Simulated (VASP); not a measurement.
# Gap, carriers and strain in K2Se (Fm-3m), part 2 of 8

The runs below take K2Se at its given cell and follow the band edges through several levels. The start is a cell from a database of measured crystal structures.

VASP 6.6.1, plane waves and PAW; the level of theory is named at each step.

So far, least gap on mesh and path (eV): step 3 (bands on a dense mesh) 1.90.

**4. Effective masses**

Level of this step: LDA; plane waves and PAW (K_sv, Se) (VASP).

Masses follow from the curvature at each edge; two step lengths test the parabola and the numerical noise.

Contents of INCAR:

```
SYSTEM = K2Se
PREC = Accurate
ENCUT = 400
EDIFF = 1E-08
NELM = 100
ISMEAR = 0
SIGMA = 0.02
LREAL = .FALSE.
ALGO = Normal
GGA = CA
NBANDS = 18
LORBIT = 11
LWAVE = .FALSE.
LCHARG = .FALSE.
KPAR = 4
```

Contents of POSCAR:

```
K2Se
1.0
    0.0000000000      3.8380000000      3.8380000000
    3.8380000000      0.0000000000      3.8380000000
    3.8380000000      3.8380000000      0.0000000000
K Se
2 1
Direct
    0.2500000000      0.2500000000      0.2500000000
    0.7500000000      0.7500000000      0.7500000000
    0.0000000000      0.0000000000      0.0000000000
```

Contents of KPOINTS:

```
Automatic mesh
0
Gamma
6 6 6
0 0 0
```

Contents of KPOINTS_OPT:

```
points round the band edges
26
Reciprocal
  0.5000000000   0.5000000000   0.0000000000 1
  0.0000000000   0.0000000000   0.0000000000 1
  0.5000000000   0.4951133066  -0.0048866934 1
  0.5000000000   0.5048866934   0.0048866934 1
  0.4951133066   0.5000000000  -0.0048866934 1
  0.5048866934   0.5000000000   0.0048866934 1
  0.4951133066   0.4951133066   0.0000000000 1
  0.5048866934   0.5048866934   0.0000000000 1
  0.5000000000   0.4816748999  -0.0183251001 1
  0.5000000000   0.5183251001   0.0183251001 1
  0.4816748999   0.5000000000  -0.0183251001 1
  0.5183251001   0.5000000000   0.0183251001 1
  0.4816748999   0.4816748999   0.0000000000 1
  0.5183251001   0.5183251001   0.0000000000 1
  0.0000000000  -0.0048866934  -0.0048866934 1
  0.0000000000   0.0048866934   0.0048866934 1
 -0.0048866934   0.0000000000  -0.0048866934 1
  0.0048866934   0.0000000000   0.0048866934 1
 -0.0048866934  -0.0048866934   0.0000000000 1
  0.0048866934   0.0048866934   0.0000000000 1
  0.0000000000  -0.0183251001  -0.0183251001 1
  0.0000000000   0.0183251001   0.0183251001 1
 -0.0183251001   0.0000000000  -0.0183251001 1
  0.0183251001   0.0000000000   0.0183251001 1
 -0.0183251001  -0.0183251001   0.0000000000 1
  0.0183251001   0.0183251001   0.0000000000 1
```

PAW data sets: K_sv and Se (LDA family, release 64).

Command:

```console
> mpirun -np 4 vasp_std
```

Output:

```text
[... set-up lines as in an earlier step ...]
 entering main loop
       N       E                     dE             d eps       ncg     rms          rms(c)
[... 12 cycles as in an earlier step ...]
DAV:  13    -0.986120666272E+01    0.86181E-05   -0.55872E-05   890   0.260E-02    0.745E-03
DAV:  14    -0.986120720450E+01   -0.54178E-06   -0.20129E-06   738   0.828E-03    0.464E-03
DAV:  15    -0.986120718131E+01    0.23188E-07   -0.20162E-07  1036   0.239E-03    0.250E-03
DAV:  16    -0.986120717892E+01    0.23970E-08   -0.29264E-08   606   0.993E-04
   1 F= -.98612072E+01 E0= -.98612072E+01  d E =-.125871E-12
 Start KPOINTS_OPT (optional k-point list driver)
k-point batch [1-16\26]
       N       E                     dE             ncg
DAV:   1    -0.271634663777E+04   -0.10331E+05      576
DAV:   2    -0.476538339036E+04   -0.20490E+04      600
DAV:   3    -0.495304990636E+04   -0.18767E+03     1054
DAV:   4    -0.495894945503E+04   -0.58995E+01      832
DAV:   5    -0.495912215960E+04   -0.17270E+00     1010
DAV:   6    -0.495912320473E+04   -0.10451E-02      888
DAV:   7    -0.495912322323E+04   -0.18504E-04     1032
DAV:   8    -0.495912322350E+04   -0.26337E-06      876
DAV:   9    -0.495912322351E+04   -0.14872E-07      890
DAV:  10    -0.495912322351E+04   -0.13924E-08      748
k-point batch [17-26\26]
       N       E                     dE             ncg
DAV:   1     0.563518699682E+03   -0.20560E+04      360
DAV:   2    -0.711331097757E+03   -0.12748E+04      380
DAV:   3    -0.824376814143E+03   -0.11305E+03      662
DAV:   4    -0.827060526821E+03   -0.26837E+01      414
DAV:   5    -0.827220932984E+03   -0.16041E+00      632
DAV:   6    -0.827221944487E+03   -0.10115E-02      500
DAV:   7    -0.827221963604E+03   -0.19117E-04      702
DAV:   8    -0.827221963772E+03   -0.16849E-06      512
DAV:   9    -0.827221963785E+03   -0.12691E-07      496
DAV:  10    -0.827221963785E+03    0.56730E-10      450
```

Wall time 20 s (4 MPI ranks of AMD EPYC 7R43, shared host); peak memory 0.63 GiB.

Parts of OUTCAR (step 4):

```text
The static configuration has the point symmetry O_h .

 Found     16 irreducible k-points:

   NELECT =      24.0000    total number of electrons

 E-fermi :  -0.7759

 k-point     1 :       0.0000    0.0000    0.0000
  band No.  band energies     occupation
    ...
      8     -13.4365      2.00000
      9     -10.9300      2.00000
     10      -1.0103      2.00000
     11      -1.0103      2.00000
     12      -1.0103      2.00000
     13       1.0354      0.00000
     14       4.2792      0.00000
     15       4.2792      0.00000
     16       6.2927      0.00000
     17       6.2927      0.00000
    ...

 k-point     2 :       0.1667    0.0000    0.0000
  band No.  band energies     occupation
    ...
      8     -13.4507      2.00000
      9     -10.8834      2.00000
     10      -1.2421      2.00000
     11      -0.9836      2.00000
     12      -0.9836      2.00000
     13       1.6191      0.00000
     14       4.2944      0.00000
     15       4.2944      0.00000
     16       5.6686      0.00000
     17       6.2274      0.00000
    ...

  Total       -1.0128372     -1.0128372     -1.0128372      0.0000000      0.0000000     -0.0000000
  in kB      -14.3517654    -14.3517654    -14.3517654      0.0000000      0.0000000     -0.0000000
  external PRESSURE =     -14.3517654 kB  Pullay stress =       0.0000000 kB

 POSITION                                       TOTAL-FORCE (eV/Angst)
 -----------------------------------------------------------------------------------
      1.91900      1.91900      1.91900        -0.000000     -0.000000     -0.000000
      5.75700      5.75700      5.75700         0.000000      0.000000      0.000000
      0.00000      0.00000      0.00000        -0.000000     -0.000000     -0.000000
 -----------------------------------------------------------------------------------
    total drift:                                0.000000      0.000000      0.000000

  FREE ENERGIE OF THE ION-ELECTRON SYSTEM (eV)
  ---------------------------------------------------
  free  energy   TOTEN  =        -9.8612071789 eV

  energy  without entropy=       -9.8612071789  energy(sigma->0) =       -9.86120718

[... 9 parts as in an earlier step ...]

[... 5 further parts left out ...]
```

This step gave:

* SCF cycles: 16
* bands: 18
* irreducible k-points: 16
* Fermi energy: -0.7759 eV
* pressure: -1.435 GPa

Central differences; holes have negative curvature. Effective masses along the Cartesian axes:

```
edge  band from the gap  direction  step (Å⁻¹)  mass (electron masses)
 VBM                 -1          x       0.008                  -11.46
 VBM                 -2          x       0.008                  -1.145
 VBM                 -1          y       0.008                  -11.46
 VBM                 -2          y       0.008                  -1.145
 VBM                 -1          z       0.008                  -8.008
 VBM                 -2          z       0.008                  -8.008
 VBM                 -1          x        0.03                  -11.36
 VBM                 -2          x        0.03                  -1.147
 VBM                 -1          y        0.03                  -11.36
 VBM                 -2          y        0.03                  -1.147
 VBM                 -1          z        0.03                  -8.007
 VBM                 -2          z        0.03                  -8.007
 CBM                  1          x       0.008                  0.3009
 CBM                  1          y       0.008                  0.3009
 CBM                  1          z       0.008                  0.3009
 CBM                  1          x        0.03                  0.3021
 CBM                  1          y        0.03                  0.3021
 CBM                  1          z        0.03                  0.3021
```

The run ends at a pressure of -1.44 GPa.

**5. Bands with spin-orbit coupling**

This step: LDA, spin-orbit coupling; plane waves and PAW (K_sv, Se) (VASP 6.6.1).

Spin-orbit coupling can split and shift the band edges, more so for heavy elements, so the bands are solved again with spinors.

Contents of INCAR:

```
SYSTEM = K2Se
PREC = Accurate
ENCUT = 400
EDIFF = 1E-06
NELM = 100
ISMEAR = 0
SIGMA = 0.02
LREAL = .FALSE.
ALGO = Normal
GGA = CA
LNONCOLLINEAR = .TRUE.
MAGMOM = 0 0 0 0 0 0 0 0 0
NBANDS = 36
GGA_COMPAT = .FALSE.
LASPH = .TRUE.
LSORBIT = .TRUE.
LORBIT = 11
LWAVE = .FALSE.
LCHARG = .FALSE.
KPAR = 4
ISIF = 2
```

POSCAR is that of step 4.

KPOINTS is that of step 4.

Contents of KPOINTS_OPT:

```
Line mode
16
Line-mode
Reciprocal
  0.00000000   0.00000000   0.00000000 GAMMA
  0.50000000   0.00000000   0.50000000 X

  0.50000000   0.00000000   0.50000000 X
  0.50000000   0.25000000   0.75000000 W

  0.50000000   0.25000000   0.75000000 W
  0.37500000   0.37500000   0.75000000 K

  0.37500000   0.37500000   0.75000000 K
  0.00000000   0.00000000   0.00000000 GAMMA

  0.00000000   0.00000000   0.00000000 GAMMA
  0.50000000   0.50000000   0.50000000 L

  0.50000000   0.50000000   0.50000000 L
  0.62500000   0.25000000   0.62500000 U

  0.62500000   0.25000000   0.62500000 U
  0.50000000   0.25000000   0.75000000 W

  0.50000000   0.25000000   0.75000000 W
  0.50000000   0.50000000   0.50000000 L

  0.50000000   0.50000000   0.50000000 L
  0.37500000   0.37500000   0.75000000 K

  0.62500000   0.25000000   0.62500000 U
  0.50000000   0.00000000   0.50000000 X
```

Command:

```console
> mpirun -np 4 vasp_ncl
```

Output:

```text
[... set-up lines as in an earlier step ...]
 entering main loop
       N       E                     dE             d eps       ncg     rms          rms(c)
DAV:   1     0.152756195626E+03    0.15276E+03   -0.91085E+03  1152   0.943E+02
DAV:   2     0.301787768489E+01   -0.14974E+03   -0.14224E+03  1368   0.315E+02
DAV:   3    -0.103545254391E+02   -0.13372E+02   -0.13303E+02  1776   0.728E+01
DAV:   4    -0.109364695360E+02   -0.58194E+00   -0.57962E+00  1772   0.147E+01
DAV:   5    -0.109555336069E+02   -0.19064E-01   -0.19062E-01  1692   0.208E+00    0.530E+00
DAV:   6    -0.999438258266E+01    0.96115E+00   -0.14658E+00  1464   0.645E+00    0.422E+00
DAV:   7    -0.989205333522E+01    0.10233E+00   -0.66018E-01  1432   0.316E+00    0.279E+00
DAV:   8    -0.989069878292E+01    0.13546E-02   -0.14337E-01  1588   0.163E+00    0.144E+00
DAV:   9    -0.989090438319E+01   -0.20560E-03   -0.82973E-03  1380   0.532E-01    0.404E-01
DAV:  10    -0.988939402878E+01    0.15104E-02   -0.94758E-03  1524   0.345E-01    0.149E-01
DAV:  11    -0.989001676917E+01   -0.62274E-03   -0.13126E-03  1352   0.192E-01    0.574E-02
DAV:  12    -0.989002022123E+01   -0.34521E-05   -0.91979E-05  1852   0.526E-02    0.373E-02
DAV:  13    -0.989003080088E+01   -0.10580E-04   -0.19309E-05  1324   0.173E-02    0.259E-02
DAV:  14    -0.989004191070E+01   -0.11110E-04   -0.74927E-06  1048   0.121E-02    0.634E-03
DAV:  15    -0.989004195541E+01   -0.44704E-07   -0.21720E-07  1096   0.411E-03
   1 F= -.98900420E+01 E0= -.98900420E+01  d E =-.171854E-26  mag=     0.0000     0.0000    -0.0000
 Start KPOINTS_OPT (optional k-point list driver)
k-point batch [1-16\160]
       N       E                     dE             ncg
DAV:   1    -0.242359417221E+04   -0.64273E+04     1152
DAV:   2    -0.474244979424E+04   -0.23189E+04     1360
DAV:   3    -0.494746865092E+04   -0.20502E+03     1784
DAV:   4    -0.495812169227E+04   -0.10653E+02     1776
DAV:   5    -0.495848201530E+04   -0.36032E+00     1664
DAV:   6    -0.495848769724E+04   -0.56819E-02     1800
DAV:   7    -0.495848781122E+04   -0.11398E-03     1616
DAV:   8    -0.495848781596E+04   -0.47434E-05     1444
DAV:   9    -0.495848781605E+04   -0.88813E-07     1120
[...]
k-point batch [145-160\160]
       N       E                     dE             ncg
DAV:   1    -0.237316704622E+04   -0.11131E+05     1152
DAV:   2    -0.474021620961E+04   -0.23670E+04     1360
DAV:   3    -0.495005782748E+04   -0.20984E+03     1792
DAV:   4    -0.496182229603E+04   -0.11764E+02     1888
DAV:   5    -0.496215134413E+04   -0.32905E+00     1644
DAV:   6    -0.496215574286E+04   -0.43987E-02     1764
DAV:   7    -0.496215585340E+04   -0.11054E-03     1728
DAV:   8    -0.496215585498E+04   -0.15746E-05     1352
DAV:   9    -0.496215585506E+04   -0.86387E-07     1128
```

Elapsed: 3.4 min, on 4 MPI ranks; peak memory 1.4 GiB.

Parts of OUTCAR (step 5):

```text
   k-points           NKPTS =     16   k-points in BZ     NKDIM =     16   number of bands    NBANDS=     36

   NELECT =      24.0000    total number of electrons

 E-fermi :  -0.6297

 k-point     1 :       0.0000    0.0000    0.0000
  band No.  band energies     occupation
    ...
     20      -1.2112      1.00000
     21      -0.9140      1.00000
     22      -0.9140      1.00000
     23      -0.9140      1.00000
     24      -0.9140      1.00000
     25       1.0351      0.00000
     26       1.0351      0.00000
     27       4.2789      0.00000
     28       4.2789      0.00000
     29       4.2789      0.00000
    ...

  Total       -1.0077389     -1.0077389     -1.0077389      0.0000000      0.0000000     -0.0000000
  in kB      -14.2795224    -14.2795224    -14.2795224      0.0000000      0.0000000     -0.0000000
  external PRESSURE =     -14.2795224 kB  Pullay stress =       0.0000000 kB

 POSITION                                       TOTAL-FORCE (eV/Angst)
 -----------------------------------------------------------------------------------
      1.91900      1.91900      1.91900         0.000000      0.000000      0.000000
      5.75700      5.75700      5.75700        -0.000000     -0.000000     -0.000000
      0.00000      0.00000      0.00000        -0.000000      0.000000     -0.000000
 -----------------------------------------------------------------------------------
    total drift:                                0.000000      0.000000      0.000000

  FREE ENERGIE OF THE ION-ELECTRON SYSTEM (eV)
  ---------------------------------------------------
  free  energy   TOTEN  =        -9.8900419554 eV

  energy  without entropy=       -9.8900419554  energy(sigma->0) =       -9.89004196

 Spin-Orbit-Coupling matrix elements
 Ion:    1  E_soc:     -0.0088728
 Ion:    2  E_soc:     -0.0088728
 Ion:    3  E_soc:     -0.0401316

 magnetization (x)
# of ion       s       p       d       tot
------------------------------------------
    1        0.000   0.000   0.000   0.000
    2       -0.000   0.000   0.000  -0.000
    3        0.000   0.000   0.000   0.000
--------------------------------------------------
tot          0.000   0.000   0.000   0.000

 magnetization (y)
# of ion       s       p       d       tot
------------------------------------------
    1        0.000   0.000   0.000   0.000
    2        0.000   0.000   0.000   0.000
    3        0.000   0.000   0.000   0.000
--------------------------------------------------
tot          0.000   0.000   0.000   0.000

 magnetization (z)
# of ion       s       p       d       tot
------------------------------------------
    1       -0.000   0.000   0.000  -0.000
    2       -0.000   0.000   0.000  -0.000
    3        0.000   0.000  -0.000   0.000
--------------------------------------------------
tot         -0.000   0.000  -0.000  -0.000

[... 7 parts as in an earlier step ...]

[... 9 further parts left out ...]
```

This step gave:

* SCF cycles: 15
* bands: 36
* free energy (TOTEN): -9.890 eV
* Fermi energy: -0.6297 eV
* pressure: -1.428 GPa
* least gap on mesh and path: 1.810 eV
* least direct gap on mesh and path: 1.949 eV

The spin moment in the PAW sphere vanishes on all atoms.

On-site spin-orbit energy by atom:

```
atom  on-site spin-orbit energy (eV)
  K1                         -0.0089
  K2                         -0.0089
 Se3                         -0.0401
```

The electronic bands at the labelled points (eV, zero at the valence-band top; v1 is the highest filled band, c1 the lowest empty one):

```
          point     v4     v3     v2     v1    c1    c2    c3    c4
              Γ  -0.14  -0.14  -0.14  -0.14  1.81  1.81  5.05  5.05
0.47 of the way  -0.24  -0.24  -0.07  -0.07  3.08  3.08  4.54  4.54
              X  -0.17  -0.17   0.00   0.00  3.09  3.09  4.64  4.64
0.47 of the way  -0.24  -0.24  -0.05  -0.05  3.19  3.19  4.78  4.78
              W  -0.43  -0.43  -0.09  -0.09  3.34  3.34  5.22  5.22
0.47 of the way  -0.38  -0.38  -0.08  -0.08  3.34  3.34  4.98  4.98
              K  -0.34  -0.34  -0.06  -0.06  3.34  3.34  4.85  4.85
0.47 of the way  -0.28  -0.28  -0.09  -0.09  3.43  3.43  4.82  4.82
              Γ  -0.14  -0.14  -0.14  -0.14  1.81  1.81  5.05  5.05
0.47 of the way  -0.25  -0.25  -0.09  -0.09  2.81  2.81  5.10  5.10
              L  -0.21  -0.21  -0.03  -0.03  4.18  4.18  4.42  4.42
0.53 of the way  -0.32  -0.32  -0.07  -0.07  3.79  3.79  4.67  4.67
              U  -0.34  -0.34  -0.06  -0.06  3.34  3.34  4.85  4.85
0.47 of the way  -0.37  -0.37  -0.08  -0.08  3.34  3.34  4.95  4.95
              W  -0.43  -0.43  -0.09  -0.09  3.34  3.34  5.22  5.22
0.47 of the way  -0.36  -0.36  -0.08  -0.08  3.69  3.69  4.80  4.80
              L  -0.21  -0.21  -0.03  -0.03  4.18  4.18  4.42  4.42
0.47 of the way  -0.30  -0.30  -0.07  -0.07  3.88  3.88  4.58  4.58
              K  -0.34  -0.34  -0.06  -0.06  3.34  3.34  4.85  4.85
      jump to U  -0.34  -0.34  -0.06  -0.06  3.34  3.34  4.85  4.85
0.47 of the way  -0.22  -0.22  -0.03  -0.03  3.17  3.17  4.73  4.73
              X  -0.17  -0.17   0.00   0.00  3.09  3.09  4.64  4.64
```

Of the projections kept (K, Se), the largest for each band there; the rest of the weight can lie on other orbitals:

```
point       v4       v3       v2       v1      c1      c2       c3       c4
    Γ  Se 0.93  Se 0.93  Se 0.93  Se 0.93  K 0.51  K 0.51   K 0.94   K 0.94
    X  Se 0.92  Se 0.92  Se 0.92  Se 0.92  K 0.91  K 0.91   K 0.91   K 0.91
    W  Se 0.90  Se 0.90  Se 0.91  Se 0.91  K 0.79  K 0.79   K 0.69   K 0.69
    K  Se 0.90  Se 0.90  Se 0.92  Se 0.92  K 0.79  K 0.79   K 0.76   K 0.76
    Γ  Se 0.93  Se 0.93  Se 0.93  Se 0.93  K 0.51  K 0.51   K 0.94   K 0.94
    L  Se 0.93  Se 0.93  Se 0.93  Se 0.93  K 0.68  K 0.68  Se 0.61  Se 0.61
```

(Part 2 of 8 ends here.)

[Lines on the potential files, build, host, timing and source positions are cut from VASP's logs without a mark.]

[Logs are printed without paths, hosts, clocks, repeated set-up lines and the standing remarks that a program may print on its own settings, such as how far it seeks lower states.]

[Hosts, paths, dates, database ids (printed as entryN), source tags and the programs' standing remarks are cut or masked in the printed files.]

[In band tables of VASP the shares of atoms and orbitals are scaled to a sum of 1 inside the atoms' spheres.]

[Gaps and slopes under strain along one axis are those of the sampled path and mesh points; where strain splits equal valleys, another of them can be the edge.]
